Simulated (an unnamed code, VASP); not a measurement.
## Cross-check of BN between VASP and the unnamed code

Aim: how closely do two programs agree when they are given the same cell, functional and k mesh?

Main program and level: unnamed code; plane waves, with VASP 6.6.1 beside it; dielectric response at LDA.

### Step 1. Set-up

Symmetry: Cm, No. 8, monoclinic system. The conventional cell has a = 4.312 Å, b = 2.494 Å, c = 3.909 Å, α = 90.00°, β = 123.48°, γ = 90.00°. N has 3 B at 1.44 Å nearest. B has 3 N at 1.44 Å nearest. Farther neighbours and most contacts between anions are not listed.

Structure file:

```cif
data_structure
_symmetry_space_group_name_H-M 'Cm'
_symmetry_Int_Tables_number 8
_cell_length_a 4.3119
_cell_length_b 2.4936
_cell_length_c 3.9087
_cell_angle_alpha 90.000
_cell_angle_beta 123.476
_cell_angle_gamma 90.000
_cell_volume 35.06
loop_
_atom_site_label
_atom_site_type_symbol
_atom_site_symmetry_multiplicity
_atom_site_Wyckoff_symbol
_atom_site_fract_x
_atom_site_fract_y
_atom_site_fract_z
_atom_site_occupancy
N1 N 2 a 0.66521 0.00000 0.99729 1
B1 B 2 a 0.00188 0.00000 0.00350 1
```

### Step 2. VASP: dielectric response, LDA

The response to a field tests empty states and converges slowly with the mesh.

Lines of VASP's logs that name or quote its potential files are left out.

INCAR

```
SYSTEM = BN
PREC = Accurate
ENCUT = 520
EDIFF = 1E-08
NELM = 100
ISMEAR = 0
SIGMA = 0.01
LREAL = .FALSE.
ALGO = Normal
GGA = CA
NBANDS = 10
LWAVE = .FALSE.
LCHARG = .FALSE.
KPAR = 2
LEPSILON = .TRUE.
```

POSCAR

```
BN
1.0
    0.0000000000      3.2602802247      2.1559700259
    1.2467957931      0.0000000000      2.1559700259
    1.2467957931      3.2602802247      0.0000000000
N B
1 1
Direct
    0.6652146036      0.6679196576      0.3320803424
    0.0018847081     -0.0016189893      1.0016189893
```

KPOINTS

```
Automatic mesh
0
Gamma
12 12 12
0 0 0
```

PAW data sets: N and B (PBE family, release 64).

On the command line:

```console
$ mpirun -np 2 vasp_std
```

Numbers of over 12 decimals in the logs are rounded to 6 here.

The log of the run:

```text
[banner, memory and clock lines left out]
running    2 mpi-ranks, on    1 nodes
 distrk:  each k-point on    1 cores,    2 groups
 distr:  one band on    1 cores,    1 groups

 POSCAR found type information on POSCAR N B
 POSCAR found :  2 types and       2 ions
|                                                                             |
|               ----> ADVICE to this user running VASP <----                  |
|                                                                             |
|     You enforced a specific xc type in the INCAR file but a different       |
|     [... a line on the potential file left out ...]
|     I HOPE YOU KNOW WHAT YOU ARE DOING!                                     |
|                                                                             |

 LDA part: xc-table for (Slater(with rela. corr.)+CA(PZ))
 , standard interpolation
 POSCAR, INCAR and KPOINTS ok, starting setup
 FFT: planning ... GRIDC
 FFT: planning ... GRID_SOFT
 FFT: planning ... GRID
 WAVECAR not read
 entering main loop
       N       E                     dE             d eps       ncg     rms          rms(c)
DAV:   1     0.115315661762E+02    0.11532E+02   -0.47542E+03  9744   0.758E+02
DAV:   2    -0.202888889155E+02   -0.31820E+02   -0.30541E+02 11570   0.167E+02
DAV:   3    -0.210397513013E+02   -0.75086E+00   -0.74971E+00 11572   0.246E+01
DAV:   4    -0.210418584787E+02   -0.21072E-02   -0.21071E-02 10844   0.138E+00
DAV:   5    -0.210418657501E+02   -0.72714E-05   -0.72714E-05 11140   0.735E-02    0.790E+00
DAV:   6    -0.194038232267E+02    0.16380E+01   -0.54594E+00 10902   0.138E+01    0.364E+00
DAV:   7    -0.192175696572E+02    0.18625E+00   -0.25208E-01 10822   0.389E+00    0.217E+00
DAV:   8    -0.191655983333E+02    0.51971E-01   -0.13016E-01 10782   0.229E+00    0.267E-01
DAV:   9    -0.191652544475E+02    0.34389E-03   -0.22475E-03 10534   0.431E-01    0.138E-01
DAV:  10    -0.191652320586E+02    0.22389E-04   -0.17687E-04 11160   0.125E-01    0.222E-02
DAV:  11    -0.191652342727E+02   -0.22141E-05   -0.72945E-06 10866   0.197E-02    0.141E-02
DAV:  12    -0.191652339404E+02    0.33229E-06   -0.20690E-06 10794   0.988E-03    0.423E-04
DAV:  13    -0.191652339486E+02   -0.81920E-08   -0.56710E-08 10820   0.247E-03
   1 F= -.19165234E+02 E0= -.19165234E+02  d E =-.315671-112
 Linear response reoptimize wavefunctions to high precision
DAV:   1    -0.191652339494E+02   -0.81343E-09   -0.77076E-10 10830   0.220E-04
DAV:   2    -0.191652339494E+02   -0.84128E-11   -0.57735E-12  5506   0.233E-05
 Linear response G [H, r] |phi>, progress :
  Direction:   1
       N       E                     dE             d eps       ncg     rms
RMM:   1    -0.296356825386E+02   -0.29636E+02    0.71778E+00 21088   0.468E+01
RMM:   2    -0.296306494679E+02    0.50331E-02   -0.50158E-01 15316   0.882E+00
RMM:   3    -0.296754623149E+02   -0.44813E-01    0.52724E-02 16697   0.542E-01
RMM:   4    -0.296807635360E+02   -0.53012E-02    0.57518E-03 18262   0.540E-02
RMM:   5    -0.296812929216E+02   -0.52939E-03    0.53067E-04 17679   0.580E-03
RMM:   6    -0.296813413347E+02   -0.48413E-04    0.47688E-05 17119   0.863E-04
RMM:   7    -0.296813461373E+02   -0.48026E-05   -0.28734E-07 14150   0.312E-04
RMM:   8    -0.296813461360E+02    0.12534E-08   -0.27341E-07 13135   0.241E-04
RMM:   9    -0.296813461360E+02    0.79794E-11   -0.26166E-07 12362   0.237E-04
RMM:  10    -0.296813461377E+02   -0.16883E-08   -0.13513E-07 12180   0.237E-04
RMM:  11    -0.296813461382E+02   -0.45101E-09    0.56803E-07 11139   0.237E-04
 Linear response G [H, r] |phi>, progress :
  Direction:   2
       N       E                     dE             d eps       ncg     rms
RMM:   1    -0.277681013986E+02   -0.27768E+02    0.51819E+01 19958   0.548E+01
RMM:   2    -0.294397886357E+02   -0.16717E+01   -0.59398E-01 15363   0.741E+00
RMM:   3    -0.294484262955E+02   -0.86377E-02   -0.43798E-03 16350   0.511E-01
RMM:   4    -0.294486059161E+02   -0.17962E-03   -0.13846E-04 16985   0.789E-02
RMM:   5    -0.294486085867E+02   -0.26707E-05   -0.28976E-06 16717   0.912E-03
RMM:   6    -0.294486086939E+02   -0.10720E-06   -0.94390E-07 15516   0.186E-03
RMM:   7    -0.294486087015E+02   -0.75833E-08   -0.90086E-07 14136   0.617E-04
RMM:   8    -0.294486087031E+02   -0.16141E-08   -0.91621E-07 12990   0.422E-04
RMM:   9    -0.294486087038E+02   -0.67466E-09   -0.92247E-07 11428   0.393E-04
RMM:  10    -0.294486087041E+02   -0.25473E-09   -0.90075E-07 10300   0.390E-04
RMM:  11    -0.294486087049E+02   -0.86690E-09   -0.92165E-07  9286   0.390E-04
 Linear response G [H, r] |phi>, progress :
  Direction:   3
       N       E                     dE             d eps       ncg     rms
RMM:   1    -0.295083782308E+02   -0.29508E+02    0.85169E+00 21572   0.468E+01
RMM:   2    -0.296717299948E+02   -0.16335E+00   -0.90910E-01 15351   0.881E+00
RMM:   3    -0.296809109127E+02   -0.91809E-02   -0.39295E-03 16688   0.547E-01
RMM:   4    -0.296811361491E+02   -0.22524E-03    0.67050E-05 18326   0.550E-02
RMM:   5    -0.296811503177E+02   -0.14169E-04    0.12010E-05 17772   0.611E-03
RMM:   6    -0.296811515949E+02   -0.12772E-05    0.86057E-07 17216   0.927E-04
RMM:   7    -0.296811517951E+02   -0.20018E-06   -0.10926E-06 14617   0.324E-04
RMM:   8    -0.296811517947E+02    0.46793E-09   -0.10873E-06 13170   0.240E-04
RMM:   9    -0.296811517942E+02    0.41026E-09   -0.10848E-06 12416   0.234E-04
RMM:  10    -0.296811517955E+02   -0.12389E-08   -0.11117E-06 12204   0.234E-04
RMM:  11    -0.296811517886E+02    0.68839E-08   -0.10996E-06 11409   0.233E-04
 Linear response to external field (no local field effect), progress :
  Direction:   1
       N       E                     dE             d eps       ncg     rms          rms(c)
RMM:   1    -0.191486430462E+00   -0.19149E+00   -0.83878E-01 21273   0.208E+00
RMM:   2    -0.196621580609E+00   -0.51352E-02   -0.10118E-03 15515   0.208E-01
RMM:   3    -0.196625251117E+00   -0.36705E-05   -0.33020E-06 15890   0.116E-02
RMM:   4    -0.196625278988E+00   -0.27872E-07   -0.26694E-08 16151   0.107E-03
RMM:   5    -0.196625279824E+00   -0.83598E-09   -0.27868E-10 12403   0.944E-05
 change of polarisation eV/A/(eV/A) component  1 :     0.393     0.078     0.002
 dielectric tensor                  component  1 :     5.060     0.804     0.016
 Linear response to external field (no local field effect), progress :
  Direction:   2
       N       E                     dE             d eps       ncg     rms          rms(c)
RMM:   1    -0.101593015319E+00   -0.10159E+00   -0.24590E-01 21734   0.168E+00
RMM:   2    -0.103255543994E+00   -0.16625E-02   -0.91308E-04 15611   0.259E-01
RMM:   3    -0.103259739052E+00   -0.41951E-05   -0.32092E-06 15772   0.129E-02
RMM:   4    -0.103259757764E+00   -0.18711E-07   -0.27924E-08 15991   0.126E-03
RMM:   5    -0.103259757801E+00   -0.36562E-10   -0.93077E-10 13534   0.103E-04
 change of polarisation eV/A/(eV/A) component  2 :     0.078     0.207     0.001
 dielectric tensor                  component  2 :     0.805     3.132     0.009
 Linear response to external field (no local field effect), progress :
  Direction:   3
       N       E                     dE             d eps       ncg     rms          rms(c)
RMM:   1    -0.192927766159E+00   -0.19293E+00   -0.84331E-01 21351   0.209E+00
RMM:   2    -0.198507412441E+00   -0.55796E-02   -0.99055E-04 15526   0.212E-01
RMM:   3    -0.198511194874E+00   -0.37824E-05   -0.34415E-06 15989   0.119E-02
RMM:   4    -0.198511209353E+00   -0.14479E-07   -0.34466E-08 16188   0.100E-03
RMM:   5    -0.198511208994E+00    0.35879E-09   -0.10126E-09 12668   0.937E-05
 change of polarisation eV/A/(eV/A) component  3 :     0.001     0.001     0.397
 dielectric tensor                  component  3 :     0.015     0.009     5.099
 Linear response to external field, progress :
  Direction:   1
       N       E                     dE             d eps       ncg     rms          rms(c)
RMM:   1    -0.191483944186E+00   -0.19148E+00   -0.83876E-01 39208   0.208E+00
RMM:   2    -0.196621625328E+00   -0.51377E-02   -0.10124E-03 28398   0.208E-01    0.591E-01
RMM:   3    -0.192916904352E+00    0.37047E-02   -0.21740E-03 28789   0.336E-01    0.343E-01
RMM:   4    -0.197228722475E+00   -0.43118E-02   -0.28303E-03 29180   0.383E-01    0.519E-02
RMM:   5    -0.198172493960E+00   -0.94377E-03   -0.33454E-05 29538   0.480E-02    0.519E-03
RMM:   6    -0.198209439385E+00   -0.36945E-04   -0.13598E-07 30289   0.331E-03    0.259E-03
RMM:   7    -0.198237286010E+00   -0.27847E-04   -0.32943E-08 30087   0.148E-03    0.159E-04
RMM:   8    -0.198239384477E+00   -0.20985E-05   -0.37180E-10 27246   0.166E-04    0.612E-05
RMM:   9    -0.198239873449E+00   -0.48897E-06   -0.17966E-10 23274   0.622E-05    0.648E-06
 change of polarisation eV/A/(eV/A) component  1 :     0.379    -0.000     0.000
 dielectric tensor                  component  1 :     4.913    -0.000     0.001
 Linear response to external field, progress :
  Direction:   2
       N       E                     dE             d eps       ncg     rms          rms(c)
RMM:   1    -0.101593015319E+00   -0.10159E+00   -0.24590E-01 21734   0.168E+00
RMM:   2    -0.103255543972E+00   -0.16625E-02   -0.91308E-04 15611   0.259E-01    0.471E-01
RMM:   3    -0.904996857462E-01    0.12756E-01   -0.70463E-03 14791   0.546E-01    0.238E-01
RMM:   4    -0.907486372313E-01   -0.24895E-03   -0.60316E-03 14915   0.496E-01    0.670E-02
RMM:   5    -0.918989066985E-01   -0.11503E-02   -0.10568E-04 16236   0.766E-02    0.177E-02
RMM:   6    -0.923162230262E-01   -0.41732E-03   -0.34610E-06 16378   0.158E-02    0.454E-03
RMM:   7    -0.923726329185E-01   -0.56410E-04   -0.32835E-07 16368   0.416E-03    0.405E-04
RMM:   8    -0.923706100783E-01    0.20228E-05   -0.84599E-09 16452   0.560E-04    0.215E-04
RMM:   9    -0.923731376083E-01   -0.25275E-05   -0.12591E-09 15035   0.180E-04    0.102E-05
RMM:  10    -0.923734302758E-01   -0.29267E-06   -0.35344E-10  9581   0.270E-05    0.416E-06
 change of polarisation eV/A/(eV/A) component  2 :     0.077     0.171     0.001
 dielectric tensor                  component  2 :     0.800     2.765     0.009
 Linear response to external field, progress :
  Direction:   3
       N       E                     dE             d eps       ncg     rms          rms(c)
RMM:   1    -0.192927766159E+00   -0.19293E+00   -0.84331E-01 21351   0.209E+00
RMM:   2    -0.198507422310E+00   -0.55797E-02   -0.99055E-04 15526   0.212E-01    0.593E-01
RMM:   3    -0.194637498426E+00    0.38699E-02   -0.22971E-03 15665   0.342E-01    0.343E-01
RMM:   4    -0.199094751656E+00   -0.44573E-02   -0.30193E-03 15859   0.390E-01    0.525E-02
RMM:   5    -0.200113303132E+00   -0.10186E-02   -0.35417E-05 16120   0.492E-02    0.557E-03
RMM:   6    -0.200164157507E+00   -0.50854E-04   -0.18130E-07 16576   0.361E-03    0.282E-03
RMM:   7    -0.200199868548E+00   -0.35711E-04   -0.55004E-08 16246   0.176E-03    0.232E-04
RMM:   8    -0.200201847935E+00   -0.19794E-05   -0.83229E-10 15330   0.184E-04    0.969E-05
RMM:   9    -0.200200688286E+00    0.11596E-05   -0.43789E-10 14514   0.893E-05    0.779E-06
 change of polarisation eV/A/(eV/A) component  3 :     0.001     0.001     0.382
 dielectric tensor                  component  3 :     0.015     0.009     4.946
 Born effective charges drift removed
```

From OUTCAR (step 2):

```text
ion  position               nearest neighbor table
   1  0.665  0.668  0.332-   2 1.44   2 1.44   2 1.44
   2  0.002  0.998  0.002-   1 1.44   1 1.44   1 1.44

  LATTYP: Found a face centered orthorhombic cell.
 ALAT       =     2.4935915862
 B/A-ratio  =     1.7292086145
 C/A-ratio  =     2.6149271940

 Subroutine GETGRP returns: Found  2 space group operations
 (whereof  2 operations were pure point group operations)

The static configuration has the point symmetry C_1h.

 Found    476 irreducible k-points:

   k-points           NKPTS =    476   k-points in BZ     NKDIM =    476   number of bands    NBANDS=     10

   dimension x,y,z NGX =    30 NGY =   20 NGZ =   28
   dimension x,y,z NGXF=    60 NGYF=   40 NGZF=   56

   ENCUT  =  520.0 eV  38.22 Ry    6.18 a.u.   7.27  4.63  6.49*2*pi/ulx,y,z

   NELECT =       8.0000    total number of electrons

 k-points in reciprocal lattice and weights: Automatic mesh
   0.00000000  0.00000000  0.00000000       0.001
   0.08333333  0.00000000  0.00000000       0.002
  -0.00000000  0.08333333 -0.00000000       0.002
   0.16666667 -0.00000000 -0.00000000       0.002
  -0.00000000  0.16666667  0.00000000       0.002
   0.25000000  0.00000000  0.00000000       0.002
  -0.00000000  0.25000000 -0.00000000       0.002
   0.33333333  0.00000000  0.00000000       0.002
  -0.00000000  0.33333333 -0.00000000       0.002
[...]
-0.08333333  0.41666667  0.50000000       0.001
   0.00000000  0.50000000  0.50000000       0.001

 average (electrostatic) potential at core
       1 -64.6358       2 -28.7164

  Total       -0.0029109     -0.0064321     -0.0028449      0.0000000     -0.0063713      0.0000000
  in kB       -0.2660838     -0.5879522     -0.2600492      0.0000000     -0.5823912      0.0000000
  external PRESSURE =      -0.3713618 kB  Pullay stress =       0.0000000 kB

  energy-cutoff  :      520.00
  volume of cell :       17.53
      direct lattice vectors                 reciprocal lattice vectors
     0.000000000  3.260280225  2.155970026    -0.401027981  0.153361050  0.231914170
     1.246795793  0.000000000  2.155970026     0.401027981 -0.153361050  0.231914170
     1.246795793  3.260280225  0.000000000     0.401027981  0.153361050 -0.231914170

 POSITION                                       TOTAL-FORCE (eV/Angst)
 -----------------------------------------------------------------------------------
      1.24680      3.25146      2.87420         0.000000      0.263059     -0.000177
      1.24680      0.01142      2.15654         0.000000     -0.263059      0.000177
 -----------------------------------------------------------------------------------
    total drift:                                0.000003      0.000026     -0.000060

 MACROSCOPIC STATIC DIELECTRIC TENSOR (including local field effects in DFT)
 ------------------------------------------------------
           4.913359     0.000000     0.000000
           0.000000     2.765183     0.008943
           0.000000     0.009321     4.946327
 ------------------------------------------------------

 PIEZOELECTRIC TENSOR (including local field effects)  for field in x, y, z        (C/m^2)
          XX          YY          ZZ          XY          YZ          ZX
  --------------------------------------------------------------------------------
  x     0.00000     0.00000     0.00000     0.03859     0.00000    -1.13765
  y     0.01111    -0.02693     0.00995     0.00000    -0.07357     0.00000
  z    -1.12844    -0.03302     1.15598     0.00000     0.03723     0.00000

 BORN EFFECTIVE CHARGES (including local field effects) (in |e|, cummulative output)
 ---------------------------------------------------------------------------------
 ion    1
    1    -2.69408     0.00000     0.00000
    2     0.00000    -0.73600    -0.00369
    3     0.00000    -0.00281    -2.68890
 ion    2
    1     2.69408     0.00000     0.00000
    2     0.00000     0.73600     0.00369
    3     0.00000     0.00281     2.68890
```

The PAW data sets were made with PBE, though LDA sets exist; this is a small mismatch.

(Part 1 of 2 ends here.)

[Lines on the potential files, build, host, timing and source positions are cut from VASP's logs without a mark.]

[Logs are printed without paths, hosts, clocks, repeated set-up lines and the standing remarks that a program may print on its own settings, such as how far it seeks lower states.]

[Hosts, paths, dates, database ids (printed as entryN), source tags and the programs' standing remarks are cut or masked in the printed files.]

[VASP's PBE data sets in a run with another functional are called a small mismatch above; for pressures it isn't always small: they can move by 1 GPa and more.]
